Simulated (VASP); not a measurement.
# Tl3Zn (Fm-3m) in VASP: further runs

Runs on Tl3Zn. Level: r2SCAN. Tasks: single point.

All numbers are computed with VASP 6.6.1; they aren't measurements. Logs are shortened: lines on timing, memory, paths and dates and some standing lists are left out, and cuts for length are marked.

## (1) The cell of the first run

The structure is cubic, space group Fm-3m (No. 225). Conventional cell: a = 7.954 Å, b = 7.954 Å, c = 7.954 Å, α = 90.00°, β = 90.00°, γ = 90.00°. Zn (site symmetry m-3m) has 14 Tl at 3.44 to 3.98 Å within 4.5 Å. Within 4.5 Å of Tl (site symmetry m-3m) lie 8 Tl at 3.44 Å and 6 Zn at 3.98 Å. Tl (site symmetry -43m) has 4 Zn at 3.44 Å and 10 Tl at 3.44 to 3.98 Å within 4.5 Å.

## (2) Single point, r2SCAN (strained)

Input file POSCAR:

```
Tl3Zn
1.0
    0.0000000000      3.9769003443      3.9769003443
    3.9769003443      0.0000000000      3.9769003443
    3.9769003443      3.9769003443      0.0000000000
Zn Tl
1 3
Direct
    0.0000000000      0.0000000000      0.0000000000
    0.5000000000      0.5000000000      0.5000000000
    0.2500000000      0.2500000000      0.2500000000
    0.7500000000      0.7500000000      0.7500000000
```

Input file INCAR.step1:

```
SYSTEM = Tl3Zn
PREC = Accurate
ENCUT = 520
ISMEAR = 0
SIGMA = 0.1
LREAL = .False.
LASPH = .True.
NELM = 100
NBANDS = 34
GGA = PE
ALGO = Normal
EDIFF = 1E-4
LWAVE = .True.
LCHARG = .False.
```

Input file INCAR.step2:

```
SYSTEM = Tl3Zn
PREC = Accurate
ENCUT = 520
EDIFF = 1E-6
ISMEAR = 0
SIGMA = 0.1
LREAL = .False.
LASPH = .True.
NELM = 100
ALGO = Normal
ISIF = 2
LWAVE = .False.
LCHARG = .False.
METAGGA = R2SCAN
LMIXTAU = .True.
NBANDS = 34
ISTART = 1
```

Input file KPOINTS:

```
regular mesh
0
Gamma
  10 10 10
  0 0 0
```

Potentials or basis: VASP PAW PBE potentials, release 64 (Zn, Tl_d).

Run with:

```sh
$ cat potpaw_PBE.64/Zn/POTCAR potpaw_PBE.64/Tl_d/POTCAR > POTCAR
$ cp INCAR.step1 INCAR
$ mpirun -np 1 vasp_std > vasp.out
$ cp INCAR.step2 INCAR
$ mpirun -np 1 vasp_std > vasp.out
```

OUTCAR:

```text
SYSTEM = Tl3Zn
   PREC = Accurate
   ENCUT = 520
   EDIFF = 1E-6
   ISMEAR = 0
   LREAL = .False.
   LASPH = .True.
   NELM = 100
   ISIF = 2
   METAGGA = R2SCAN
   ISTART = 1

 ion  position               nearest neighbor table
   1  0.000  0.000  0.000-   4 3.44   4 3.44   4 3.44   3 3.44   4 3.44   3 3.44   3 3.44   3 3.44

   2  0.500  0.500  0.500-   3 3.44   3 3.44   3 3.44   3 3.44   4 3.44   4 3.44   4 3.44   4 3.44

   3  0.250  0.250  0.250-   1 3.44   1 3.44   1 3.44   1 3.44   2 3.44   2 3.44   2 3.44   2 3.44
                             4 3.98   4 3.98   4 3.98   4 3.98   4 3.98   4 3.98
   4  0.750  0.750  0.750-   2 3.44   2 3.44   2 3.44   1 3.44   2 3.44   1 3.44   1 3.44   1 3.44
                             3 3.98   3 3.98   3 3.98   3 3.98   3 3.98   3 3.98

  LATTYP: Found a face centered cubic cell.
 ALAT       =     7.9538006886

  Lattice vectors:

 A1 = (   0.0000000000,   3.9769003443,   3.9769003443)
 A2 = (   3.9769003443,   0.0000000000,   3.9769003443)
 A3 = (   3.9769003443,   3.9769003443,   0.0000000000)

Analysis of symmetry for initial positions (statically):
=====================================================================
 Subroutine PRICEL returns:
 Original cell was already a primitive cell.

 Routine SETGRP: Setting up the symmetry group for a
 face centered cubic supercell.

 Subroutine GETGRP returns: Found 48 space group operations
 (whereof 48 operations were pure point group operations)
 out of a pool of 48 trial point group operations.

The static configuration has the point symmetry O_h .

Analysis of symmetry for dynamics (positions and initial velocities):
=====================================================================
 Subroutine PRICEL returns:
 Original cell was already a primitive cell.

 Routine SETGRP: Setting up the symmetry group for a
 face centered cubic supercell.

 Subroutine GETGRP returns: Found 48 space group operations
 (whereof 48 operations were pure point group operations)
 out of a pool of 48 trial point group operations.

The dynamic configuration has the point symmetry O_h .

 Subroutine INISYM returns: Found 48 space group operations
 (whereof 48 operations are pure point group operations),
 and found     1 'primitive' translations

----------------------------------------------------------------------------------------

                                     Primitive cell

  volume of cell :     125.7952

  direct lattice vectors                    reciprocal lattice vectors
     0.000000000  3.976900344  3.976900344    -0.125726057  0.125726057  0.125726057
     3.976900344  0.000000000  3.976900344     0.125726057 -0.125726057  0.125726057
     3.976900344  3.976900344  0.000000000     0.125726057  0.125726057 -0.125726057

  length of vectors
     5.624186403  5.624186403  5.624186403     0.217763919  0.217763919  0.217763919

  position of ions in fractional coordinates (direct lattice)
     0.000000000  0.000000000  0.000000000
     0.500000000  0.500000000  0.500000000
     0.250000000  0.250000000  0.250000000
     0.750000000  0.750000000  0.750000000

  ion indices of the primitive-cell ions
   primitive index   ion index
                 1           1
                 2           2
                 3           3
                 4           4

----------------------------------------------------------------------------------------

 KPOINTS: regular mesh

Automatic generation of k-mesh.
 Grid dimensions read from file:
 generate k-points for:   10   10   10

 Generating k-lattice:

  Cartesian coordinates                     Fractional coordinates (reciprocal lattice)
    -0.012572606  0.012572606  0.012572606     0.100000000  0.000000000  0.000000000
     0.012572606 -0.012572606  0.012572606     0.000000000  0.100000000  0.000000000
     0.012572606  0.012572606 -0.012572606     0.000000000  0.000000000  0.100000000

  Length of vectors
     0.021776392  0.021776392  0.021776392

  Shift w.r.t. Gamma in fractional coordinates (k-lattice)
     0.000000000  0.000000000  0.000000000

 Subroutine IBZKPT returns following result:
 ===========================================

 Found     47 irreducible k-points:

 Following reciprocal coordinates:
            Coordinates               Weight
  0.000000  0.000000  0.000000      1.000000
  0.100000  0.000000  0.000000      8.000000
  0.200000  0.000000  0.000000      8.000000
  0.300000  0.000000  0.000000      8.000000
  0.400000  0.000000  0.000000      8.000000
  0.500000  0.000000  0.000000      4.000000
[... 16 lines left out ...]
  0.300000  0.300000  0.000000      6.000000
  0.400000  0.300000  0.000000     24.000000
 [... further k-points ...]
   k-points           NKPTS =     47   k-points in BZ     NKDIM =     47   number of bands    NBANDS=     34
   number of dos      NEDOS =    301   number of ions     NIONS =      4
   total plane-waves  NPLWV =  74088
   dimension x,y,z NGX =    42 NGY =   42 NGZ =   42
   dimension x,y,z NGXF=    84 NGYF=   84 NGZF=   84
   ions per type =               1   3
   NGX,Y,Z   is equivalent  to a cutoff of  12.41, 12.41, 12.41 a.u.
   NGXF,Y,Z  is equivalent  to a cutoff of  24.83, 24.83, 24.83 a.u.
 SYSTEM =  Tl3Zn
   PREC   = accura    normal or accurate (medium, high low for compatibility)
   ISTART =      1    job   : 0-new  1-cont  2-samecut
   ICHARG =      0    charge: 1-file 2-atom 10-const
   ISPIN  =      1    spin polarized calculation?
   LNONCOLLINEAR =      F non collinear calculations
   LSORBIT =      F    spin-orbit coupling
   LASPH  =      T    aspherical Exc in radial PAW
   ENCUT  =  520.0 eV  38.22 Ry    6.18 a.u.  10.46 10.46 10.46*2*pi/ulx,y,z
   NELM   =    100;   NELMIN=  2; NELMDL=  0     # of ELM steps
   EDIFF  = 0.1E-05   stopping-criterion for ELM
   LREAL  =      F    real-space projection
   EDIFFG = 0.1E-04   stopping-criterion for IOM
   NSW    =      0    number of steps for IOM
   IBRION =     -1    ionic relax: 0-MD 1-quasi-New 2-CG
   NFREE  =      0    steps in history (QN), initial steepest desc. (CG)
   ISIF   =      2    stress and relaxation
   ISYM   =      2    0-nonsym 1-usesym 2-fastsym
   POTIM  = 0.5000    time-step for ionic-motion
   TEBEG  =    0.0;   TEEND  =   0.0 temperature during run
   PSTRESS=    0.0 pullay stress
   NELECT =      51.0000    total number of electrons
   NUPDOWN=      -1.0000    fix difference up-down
   EMIN   =  10.00;   EMAX   =-10.00  energy-range for DOS
   EFERMI =   0.00;   METHOD = LEGACY
   ISMEAR =     0;   SIGMA  =   0.10  broadening in eV -4-tet -1-fermi 0-gaus
   EFERMI_NEDOS =   21; number of points for ismear=-14 and -15
   IALGO  =     38    algorithm
   IMIX   =      4    mixing-type and parameters
     AMIX     =   0.40;   BMIX     =  1.00
     AMIX_MAG =   1.60;   BMIX_MAG =  1.00
  volume/ion in A,a.u.               =      31.45       212.23
  Fermi-wavevector in a.u.,A,eV,Ry     =   1.211649  2.289685 19.974624  1.468093
  Thomas-Fermi vector in A             =   2.347158
   LORBIT       =      0    0 simple, 1 ext, 2 COOP (PROOUT), +10 PAW based schemes
   METAGGA = R2SCAN    functional components
   LHFCALC =     F    Hartree Fock is set to
   AEXX    =    0.0000 exact exchange contribution
   IVDW    =     0    specifies the selected vdW correction
   LEPSILON=     F    determine dielectric tensor
   LRPA    =     F    only Hartree local field effects (RPA)
 non-spin polarized calculation
 Gauss-broadening in eV      SIGMA  =   0.10
  energy-cutoff  :      520.00
  volume of cell :      125.80
 maximum number of plane-waves:      3411
 NGX is ok and might be reduce to    42
   NGX = 21   NGY = 21   NGZ = 21

 number of electron      51.0000023 magnetization

 Free energy of the ion-electron system (eV)
  ---------------------------------------------------
  ext. energy  EPLUGINS =         0.00000000
  ---------------------------------------------------
  free energy    TOTEN  =      -167.47908334 eV

  energy without entropy =     -167.46176222  energy(sigma->0) =     -167.47042278

 E-fermi :   4.0922     XC(G=0):  -9.9180

 val. band max:        4.0836488992   @ k =  -0.3000   0.4000   0.2000
 cond. band min:       4.1019042038   @ k =  -0.1000   0.1000   0.0000
 fundamental gap:      0.0182553046
 Fermi energy:         4.0922202884

 k-point     1 :       0.0000    0.0000    0.0000
  band No.  band energies     occupation
      1      -8.0794      2.00000
      2      -8.0794      2.00000
      3      -8.0441      2.00000
      4      -8.0441      2.00000
      5      -8.0441      2.00000
      6      -7.8934      2.00000
[... 26 lines left out ...]
     33       6.1502      0.00000
     34      10.7408      0.00000

 k-point     2 :       0.1000    0.0000    0.0000
  band No.  band energies     occupation
      1      -8.0715      2.00000
      2      -8.0715      2.00000
      3      -8.0536      2.00000
      4      -8.0511      2.00000
      5      -8.0511      2.00000
      6      -7.8860      2.00000
[... 26 lines left out ...]
     33       6.8205      0.00000
     34      11.0189      0.00000

 k-point     3 :       0.2000    0.0000    0.0000
  band No.  band energies     occupation
      1      -8.0689      2.00000
      2      -8.0689      2.00000
      3      -8.0682      2.00000
      4      -8.0474      2.00000
      5      -8.0474      2.00000
      6      -7.8683      2.00000
[... 26 lines left out ...]
     33       8.2911      0.00000
     34      11.7612      0.00000
[... 704 lines left out ...]
 k-point    23 :       0.3000    0.3000    0.0000
  band No.  band energies     occupation
      1      -8.1053      2.00000
      2      -8.1053      2.00000
      3      -8.0359      2.00000
      4      -8.0342      2.00000
      5      -8.0037      2.00000
      6      -7.8817      2.00000
[... 26 lines left out ...]
     33       9.3372      0.00000
     34      10.5308      0.00000

 k-point    24 :       0.4000    0.3000    0.0000
  band No.  band energies     occupation
      1      -8.1110      2.00000
      2      -8.1090      2.00000
      3      -8.0451      2.00000
      4      -8.0294      2.00000
      5      -7.9762      2.00000
      6      -7.8574      2.00000
[... 26 lines left out ...]
     33      10.0810      0.00000
     34      10.5014      0.00000

 [... further k-points ...]
[... 5 lines left out ...]
  --------------------------------------------------------------------------------------
  -------------------------------------------------------------------------------------
  Total       -2.5573782     -2.5573782     -2.5573782     -0.0000000      0.0000000     -0.0000000
  in kB      -32.5717745    -32.5717745    -32.5717745     -0.0000000      0.0000000     -0.0000000
  external PRESSURE =     -32.5717745 kB  Pullay stress =       0.0000000 kB

 VOLUME and BASIS-vectors are now :
 -----------------------------------------------------------------------------
  energy-cutoff  :      520.00
  volume of cell :      125.80
      direct lattice vectors                 reciprocal lattice vectors
     0.000000000  3.976900344  3.976900344    -0.125726057  0.125726057  0.125726057
     3.976900344  0.000000000  3.976900344     0.125726057 -0.125726057  0.125726057
     3.976900344  3.976900344  0.000000000     0.125726057  0.125726057 -0.125726057

 POSITION                                       TOTAL-FORCE (eV/Angst)
 -----------------------------------------------------------------------------------
      0.00000      0.00000      0.00000         0.000000     -0.000000      0.000000
      3.97690      3.97690      3.97690         0.000000     -0.000000      0.000000
      1.98845      1.98845      1.98845        -0.000000     -0.000000     -0.000000
      5.96535      5.96535      5.96535         0.000000      0.000000      0.000000
 -----------------------------------------------------------------------------------
    total drift:                               -0.000000     -0.000000      0.000000

  FREE ENERGIE OF THE ION-ELECTRON SYSTEM (eV)
  ---------------------------------------------------
  free  energy   TOTEN  =      -167.4790833355 eV

  energy  without entropy=     -167.4617622238  energy(sigma->0) =     -167.47042278
```

Run time: 8.3 min. Hardware: 1 thread of AMD EPYC 7R13 (Zen 3), shared host; peak memory 0.36 GiB.

What came out:

```yaml
Free_energy: -167.4791 eV
Pressure: -3.3 GPa
Band_gap_on_the_k_mesh: zero (an odd number of electrons rules out a gap without spin polarisation)
```

Caveat: the cell differs from its parent crystal (strained); the cell stands under tension; the PAW data sets were made with another functional, which shifts forces and pressure a little; spin-orbit coupling is left out, which moves the levels of the heavy elements.

## (3) Single point, r2SCAN (strained)

Input file POSCAR:

```
Tl3Zn
1.0
    0.0000000000      3.7673760634      3.7673760634
    3.7673760634      0.0000000000      3.7673760634
    3.7673760634      3.7673760634      0.0000000000
Zn Tl
1 3
Direct
    0.0000000000      0.0000000000      0.0000000000
    0.5000000000      0.5000000000      0.5000000000
    0.2500000000      0.2500000000      0.2500000000
    0.7500000000      0.7500000000      0.7500000000
```

Input file INCAR.step1:

```
SYSTEM = Tl3Zn
PREC = Accurate
ENCUT = 520
ISMEAR = 0
SIGMA = 0.1
LREAL = .FALSE.
LASPH = .TRUE.
NELM = 100
NBANDS = 34
GGA = PE
ALGO = Normal
EDIFF = 1E-4
LWAVE = .TRUE.
LCHARG = .FALSE.
```

Input file INCAR.step2:

```
SYSTEM = Tl3Zn
PREC = Accurate
ENCUT = 520
EDIFF = 1E-6
ISMEAR = 0
SIGMA = 0.1
LREAL = .FALSE.
LASPH = .TRUE.
NELM = 100
ALGO = Normal
ISIF = 2
LWAVE = .FALSE.
LCHARG = .FALSE.
METAGGA = R2SCAN
LMIXTAU = .TRUE.
NBANDS = 34
ISTART = 1
```

Input file KPOINTS:

```
regular mesh
0
G
  10 10 10
  0 0 0
```

Potentials or basis: VASP PAW PBE potentials, release 64 (Zn, Tl_d).

Run with:

```sh
$ cat potpaw_PBE.64/Zn/POTCAR potpaw_PBE.64/Tl_d/POTCAR > POTCAR
$ cp INCAR.step1 INCAR
$ mpirun -np 1 vasp_std > vasp.out
$ cp INCAR.step2 INCAR
$ mpirun -np 1 vasp_std > vasp.out
```

Wall time 9.9 min (1 thread of AMD EPYC 7R43 (Zen 3), shared host); peak memory 0.31 GiB.

It converged, with:

```yaml
Free_energy: -167.6837 eV
Pressure: 0.3 GPa
Band_gap_on_the_k_mesh: zero (an odd number of electrons rules out a gap without spin polarisation)
```

Levels at points of the mesh, in eV from the Fermi level:
```
           k point  band 22  band 23  band 24  band 25  band 26  band 27  band 28  band 29  band 30  band 31
(0.00, 0.00, 0.00)    -4.10    -2.98     0.43     0.93     0.93     0.93     1.31     1.31     1.31     2.12
(0.50, 0.00, 0.00)    -6.91    -3.88    -2.08    -0.15    -0.15     0.46     0.46     3.64     3.72     6.11
(0.50, 0.50, 0.00)    -6.72    -5.01    -3.08    -2.53    -2.53     4.83     5.10     5.47     5.47     5.85
```

Caveat: the cell differs from its parent crystal (strained); the PAW data sets were made with another functional, which shifts forces and pressure a little; spin-orbit coupling is left out, which moves the levels of the heavy elements.

The gap in the log of VASP goes by the Fermi energy; the results here count the filled bands.